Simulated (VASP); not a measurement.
# Lattice of Sn across functionals and dispersion corrections

Which functional gives the lattice of Sn as experiment finds it, and is a dearer one worth its cost? The levels: LDA, PBEsol, PBE, r2SCAN, PBE + D3(BJ), r2SCAN + rVV10, AM05 and revPBE + D3(BJ). LASPH is on for some levels and off for others; the table marks which. The start is a cell from a database of measured crystal structures.

Program: VASP 6.6.1. Level of theory: LDA; plane waves and PAW (Sn_d), in the first sound run; inputs show where later runs differ. Results are calculated unless marked as measured.

**Measured values to reproduce.**

For Sn, beta-Sn, body-centred tetragonal (literature value for beta-tin), “Diffuse scattering in metallic tin polymorphs” (2013, arxiv:1310.3080) quotes earlier work: lattice constant c (along c, experimental column) 3.182 Å.

The database entry behind the starting cell differs from later determinations by our own check (about 0.15 % long, nanocrystals), so it need not match the best structure at ambient conditions.

### 1. Starting point

Before any relaxation, the start is as follows. Symmetry: I4_1/amd, No. 141, tetragonal system. Conventional cell: a = 5.839 Å, b = 5.839 Å, c = 3.188 Å, α = 90.00°, β = 90.00°, γ = 90.00°. Sn has 6 Sn at 3.03 to 3.19 Å nearest.

Structure file:

```xyz
2
Lattice="-2.9196 2.9196 1.5938 2.9196 -2.9196 1.5938 2.9196 2.9196 -1.5938" Properties=species:S:1:pos:R:3 pbc="T T T"
Sn    0.0000    0.0000    0.0000
Sn    0.0000    2.9196    0.7969
```

### 2. Relaxation with LDA

Properties are meant for the cell that this level of theory prefers, so cell and atoms are relaxed first (ISIF = 3) until forces and stress are small; EDIFFG sets the threshold. LDA, the lowest rung, knows the local density alone.

INCAR reads:

```
SYSTEM = Sn
PREC = Accurate
ENCUT = 520
EDIFF = 1E-06
NELM = 100
ISMEAR = -1
SIGMA = 0.05
LREAL = .FALSE.
ALGO = Normal
GGA = CA
NBANDS = 20
LORBIT = 11
LWAVE = .FALSE.
LCHARG = .FALSE.
KPAR = 2
IBRION = 2
NSW = 60
ISIF = 3
EDIFFG = -0.01
```

POSCAR reads:

```
Sn
1.0
   -2.9196440750      2.9196440750      1.5938000000
    2.9196440750     -2.9196440750      1.5938000000
    2.9196440750      2.9196440750     -1.5938000000
Sn
2
Direct
    0.0000000000      0.0000000000      0.0000000000
    0.7500000000      0.2500000000      0.5000000000
```

KPOINTS reads:

```
Automatic mesh
0
Gamma
8 8 8
0 0 0
```

Potentials, in the order of the species: Sn_d (PBE family, release 64).

Command:

```console
$ mpirun -np 2 vasp_std
```

Log:

```text
[banner, memory and clock lines left out]
running    2 mpi-ranks, on    1 nodes
 distrk:  each k-point on    1 cores,    2 groups
 distr:  one band on    1 cores,    1 groups

 POSCAR found type information on POSCAR Sn
 POSCAR found :  1 types and       2 ions
|                                                                             |
|               ----> ADVICE to this user running VASP <----                  |
|                                                                             |
|     You enforced a specific xc type in the INCAR file but a different       |
|     [... a line on the potential file left out ...]
|     I HOPE YOU KNOW WHAT YOU ARE DOING!                                     |
|                                                                             |

 LDA part: xc-table for (Slater(with rela. corr.)+CA(PZ))
 , standard interpolation
 POSCAR, INCAR and KPOINTS ok, starting setup
 FFT: planning ... GRIDC
 FFT: planning ... GRID_SOFT
 FFT: planning ... GRID
 WAVECAR not read
 entering main loop
       N       E                     dE             d eps       ncg     rms          rms(c)
DAV:   1     0.219065398177E+03    0.21907E+03   -0.14563E+04  2376   0.218E+03
DAV:   2     0.132681195006E+02   -0.20580E+03   -0.20224E+03  2368   0.458E+02
DAV:   3    -0.839376011857E+01   -0.21662E+02   -0.21428E+02  2660   0.139E+02
DAV:   4    -0.908052230400E+01   -0.68676E+00   -0.68573E+00  2712   0.272E+01
DAV:   5    -0.910853082410E+01   -0.28009E-01   -0.28007E-01  3260   0.521E+00    0.245E+00
DAV:   6    -0.905358182014E+01    0.54949E-01   -0.89297E-02  3220   0.451E+00    0.123E+00
DAV:   7    -0.903975926149E+01    0.13823E-01   -0.36997E-02  3232   0.281E+00    0.208E-01
DAV:   8    -0.903881817241E+01    0.94109E-03   -0.25531E-03  2964   0.723E-01    0.307E-02
DAV:   9    -0.903882413887E+01   -0.59665E-05   -0.72399E-05  3196   0.821E-02    0.133E-02
DAV:  10    -0.903882437372E+01   -0.23486E-06   -0.49594E-06  2732   0.249E-02
   1 F= -.90388244E+01 E0= -.90338754E+01  d E =-.903882E+01
 curvature:   0.00 expect dE= 0.000E+00 dE for cont linesearch  0.000E+00
 trial: gam= 0.00000 g(F)=  0.385E-50 g(S)=  0.360E-01 ort = 0.000E+00 (trialstep = 0.100E+01)
 search vector abs. value=  0.360E-01
 bond charge predicted
       N       E                     dE             d eps       ncg     rms          rms(c)
DAV:   1    -0.981600022363E+01   -0.77718E+00   -0.15155E+01  2692   0.599E+01    0.474E+00
DAV:   2    -0.919500287224E+01    0.62100E+00   -0.11488E+00  2804   0.179E+01    0.207E+00
DAV:   3    -0.905952147098E+01    0.13548E+00   -0.36485E-01  3212   0.965E+00    0.317E-01
DAV:   4    -0.905291062165E+01    0.66108E-02   -0.17534E-02  2624   0.147E+00    0.772E-02
DAV:   5    -0.905251054836E+01    0.40007E-03   -0.98884E-04  3200   0.270E-01    0.384E-02
DAV:   6    -0.905248876036E+01    0.21788E-04   -0.67993E-05  2552   0.969E-02    0.984E-03
DAV:   7    -0.905248633782E+01    0.24225E-05   -0.52966E-06  2692   0.234E-02    0.111E-03
DAV:   8    -0.905248639729E+01   -0.59471E-07   -0.60870E-07  1448   0.833E-03
   2 F= -.90524864E+01 E0= -.90483033E+01  d E =-.136620E-01
[... from here on, the cycles between the ionic steps are left out ...]
   3 F= -.90536624E+01 E0= -.90494736E+01  d E =-.148380E-01
   4 F= -.90547009E+01 E0= -.90505481E+01  d E =-.103852E-02
   5 F= -.90548955E+01 E0= -.90507134E+01  d E =-.123314E-02
   6 F= -.90549191E+01 E0= -.90507250E+01  d E =-.125672E-02
   7 F= -.90549174E+01 E0= -.90507187E+01  d E =-.125500E-02
   8 F= -.90549192E+01 E0= -.90507223E+01  d E =-.125686E-02
   9 F= -.90549280E+01 E0= -.90507578E+01  d E =-.883577E-05
 trial-energy change:   -0.000009  1 .order   -0.000013   -0.000080    0.000054
 step:   0.6100(harm=  0.6628)  dis= 0.00000  next Energy=    -9.054941 (dE=-0.214E-04)
 bond charge predicted
       N       E                     dE             d eps       ncg     rms          rms(c)
DAV:   1    -0.905533754320E+01   -0.40939E-03   -0.82882E-03  2700   0.150E+00    0.107E-01
DAV:   2    -0.905501544320E+01    0.32210E-03   -0.53597E-04  2896   0.389E-01    0.473E-02
DAV:   3    -0.905494356142E+01    0.71882E-04   -0.20780E-04  3244   0.230E-01    0.594E-03
DAV:   4    -0.905494025585E+01    0.33056E-05   -0.82011E-06  2620   0.353E-02    0.190E-03
DAV:   5    -0.905493988620E+01    0.36965E-06   -0.30082E-07  1268   0.614E-03
  10 F= -.90549399E+01 E0= -.90507576E+01  d E =-.206722E-04
 curvature:  -0.33 expect dE=-0.110E-05 dE for cont linesearch -0.101E-05
 trial: gam=-0.16438 g(F)=  0.145E-48 g(S)=  0.336E-05 ort = 0.150E-04 (trialstep = 0.101E+01)
 search vector abs. value=  0.385E-06
 reached required accuracy - stopping structural energy minimisation
```

The job ended after 62 s (2 MPI ranks of Intel Xeon 6975P-C (Granite Rapids), shared host; peak memory 0.4 GiB).

The logs omit lines about the potential files and the build; timing stands in the text.

Parts of OUTCAR (step 2):

```text
ion  position               nearest neighbor table
   1  0.000  0.000  0.000-   2 3.03   2 3.03   2 3.03   2 3.03
   2  0.750  0.250  0.500-   1 3.03   1 3.03   1 3.03   1 3.03

  LATTYP: Found a body centered tetragonal cell.
 ALAT       =     5.8392881500
 C/A-ratio  =     0.5458884573

 Subroutine GETGRP returns: Found 16 space group operations
 (whereof  8 operations were pure point group operations)

The static configuration has the point symmetry D_2d.
 The point group associated with its full space group is D_4h.

 Found     59 irreducible k-points:

   k-points           NKPTS =     59   k-points in BZ     NKDIM =     59   number of bands    NBANDS=     20

   dimension x,y,z NGX =    36 NGY =   36 NGZ =   36
   dimension x,y,z NGXF=    72 NGYF=   72 NGZF=   72

   ENCUT  =  520.0 eV  38.22 Ry    6.18 a.u.   8.23  8.23  8.23*2*pi/ulx,y,z

   NELECT =      28.0000    total number of electrons

 k-points in reciprocal lattice and weights: Automatic mesh
   0.00000000  0.00000000  0.00000000       0.002
   0.12500000  0.00000000  0.00000000       0.016
   0.25000000  0.00000000  0.00000000       0.016
   0.37500000  0.00000000 -0.00000000       0.016
   0.50000000  0.00000000  0.00000000       0.008
   0.12500000  0.12500000  0.00000000       0.016
   0.25000000  0.12500000 -0.00000000       0.031
   0.37500000  0.12500000  0.00000000       0.031
   0.50000000  0.12500000 -0.00000000       0.031
[...]
-0.37500000 -0.37500000  0.37500000       0.004
   0.50000000  0.50000000  0.50000000       0.002

 average (electrostatic) potential at core
       1 -98.4690       2 -98.4690

 E-fermi :   8.0235

 k-point     1 :       0.0000    0.0000    0.0000
  band No.  band energies     occupation
    ...
     10     -12.8807      2.00000
     11      -3.3407      2.00000
     12       4.6931      2.00000
     13       6.0987      2.00000
     14       6.0987      2.00000
     15      11.1899      0.00000
     16      14.5993      0.00000
     17      14.5993      0.00000
     18      14.7140      0.00000
     19      14.7925      0.00000
    ...

 k-point     2 :       0.1250    0.0000    0.0000
  band No.  band energies     occupation
    ...
     10     -12.8923      2.00000
     11      -3.0293      2.00000
     12       4.2443      2.00000
     13       6.1117      2.00000
     14       7.1215      2.00000
     15      11.7112      0.00000
     16      12.3018      0.00000
     17      12.7751      0.00000
     18      13.8610      0.00000
     19      14.3413      0.00000
    ...

 k-point     3 :       0.2500    0.0000    0.0000
  band No.  band energies     occupation
    ...
      9     -13.0291      2.00000
     10     -12.9190      2.00000
     11      -2.0973      2.00000
     12       3.9172      2.00000
     13       6.2408      2.00000
     14       8.5135      0.00011
     15       9.1564      0.00000
     16      10.2159      0.00000
     17      12.4570      0.00000
     18      12.5790      0.00000
    ...

  Total        0.0081294      0.0081294      0.0026339      0.0000000      0.0000000      0.0000000
  in kB        0.2482788      0.2482788      0.0804419      0.0000000      0.0000000      0.0000000
  external PRESSURE =       0.1923332 kB  Pullay stress =       0.0000000 kB

  energy-cutoff  :      520.00
  volume of cell :       52.46
      direct lattice vectors                 reciprocal lattice vectors
    -2.864585789  2.864585789  1.598256237     0.000000000  0.174545305  0.312840950
     2.864585789 -2.864585789  1.598256237     0.174545305  0.000000000  0.312840950
     2.864585789  2.864585789 -1.598256237     0.174545305  0.174545305  0.000000000

 POSITION                                       TOTAL-FORCE (eV/Angst)
 -----------------------------------------------------------------------------------
     -0.00000      0.00000      0.00000        -0.000000      0.000000     -0.000000
     -0.00000      2.86459      0.79913         0.000000     -0.000000      0.000000
 -----------------------------------------------------------------------------------
    total drift:                               -0.000000      0.000000     -0.000000

  FREE ENERGIE OF THE ION-ELECTRON SYSTEM (eV)
  ---------------------------------------------------
  free  energy   TOTEN  =        -9.0549398862 eV

  energy  without entropy=       -9.0465752732  energy(sigma->0) =       -9.05075758

 reached required accuracy - stopping structural energy minimisation

 total charge
# of ion       s       p       d       tot
------------------------------------------
    1        1.230   1.051   9.987  12.268
    2        1.230   1.051   9.987  12.268
--------------------------------------------------
tot          2.460   2.103  19.974  24.537

[... 3 further parts left out ...]
```

The k-mesh is coarse for a metal. The PAW data sets were made with PBE, though LDA sets exist; this is a small mismatch. The run keeps the 16 symmetry operations of its start, so it cannot find a distortion of lower symmetry.

Step by step:

| step | energy less that of the first step (eV) | largest force (eV/Å) | pressure (GPa) | volume (Å³) |
| --- | --- | --- | --- | --- |
| 1 | 0.0000 | 0.0000 | -1.98 | 54.34 |
| 2 | -0.0137 | 0.0000 | 0.80 | 51.75 |
| 3 | -0.0148 | 0.0000 | 0.15 | 52.28 |
| 4 | -0.0159 | 0.0000 | 0.15 | 52.34 |
| 5 | -0.0161 | 0.0000 | 0.11 | 52.37 |
| 6 | -0.0161 | 0.0000 | 0.12 | 52.38 |
| 7 | -0.0161 | 0.0000 | 0.10 | 52.39 |
| 8 | -0.0161 | 0.0000 | 0.10 | 52.39 |
| 9 | -0.0161 | 0.0000 | -0.07 | 52.52 |
| 10 | -0.0161 | 0.0000 | 0.02 | 52.46 |

| conventional cell, symmetrised | before | after | change |
| --- | --- | --- | --- |
| a (Å) | 5.839 | 5.729 | -1.9 % |
| b (Å) | 5.839 | 5.729 | -1.9 % |
| c (Å) | 3.188 | 3.197 | +0.3 % |
| volume (Å³/atom) | 27.17 | 26.23 | -3.5 % |

Final coordinates:

```xyz
2
Lattice="-2.8646 2.8646 1.5983 2.8646 -2.8646 1.5983 2.8646 2.8646 -1.5983" Properties=species:S:1:pos:R:3 pbc="T T T"
Sn    0.0000    0.0000    0.0000
Sn    0.0000    2.8646    0.7991
```

This step gave:

```
electrons                       : 28
bands                           : 20
irreducible k-points            : 59
symmetry operations             : 16
free energy (TOTEN)             : -9.055 eV
energy at zero smearing         : -9.051 eV
Fermi energy                    : 8.024 eV
pressure                        : 0.01923 GPa
metallic                        : yes
SCF cycles over all ionic steps : 62
```

It ends with forces that vanish by symmetry and a pressure of 0.02 GPa. The volume lies -3.5 % from that of the database's start, which holds the thermal and zero-point expansion of its experiment. LDA is known to overbind. The conventional cell has a = 5.729 and c = 3.197 Å.

(Continued in part 2 of 3.)

[Lines on the potential files, build, host, timing and source positions are cut from VASP's logs without a mark.]

[Logs are printed without paths, hosts, clocks, repeated set-up lines and the standing remarks that a program may print on its own settings, such as how far it seeks lower states.]

[Hosts, paths, dates, database ids (printed as entryN), source tags and the programs' standing remarks are cut or masked in the printed files.]

[A measured line is paired with the nearest computed mode of its activity, which favours agreement.]

[In band tables of VASP the shares of atoms and orbitals are scaled to a sum of 1 inside the atoms' spheres.]
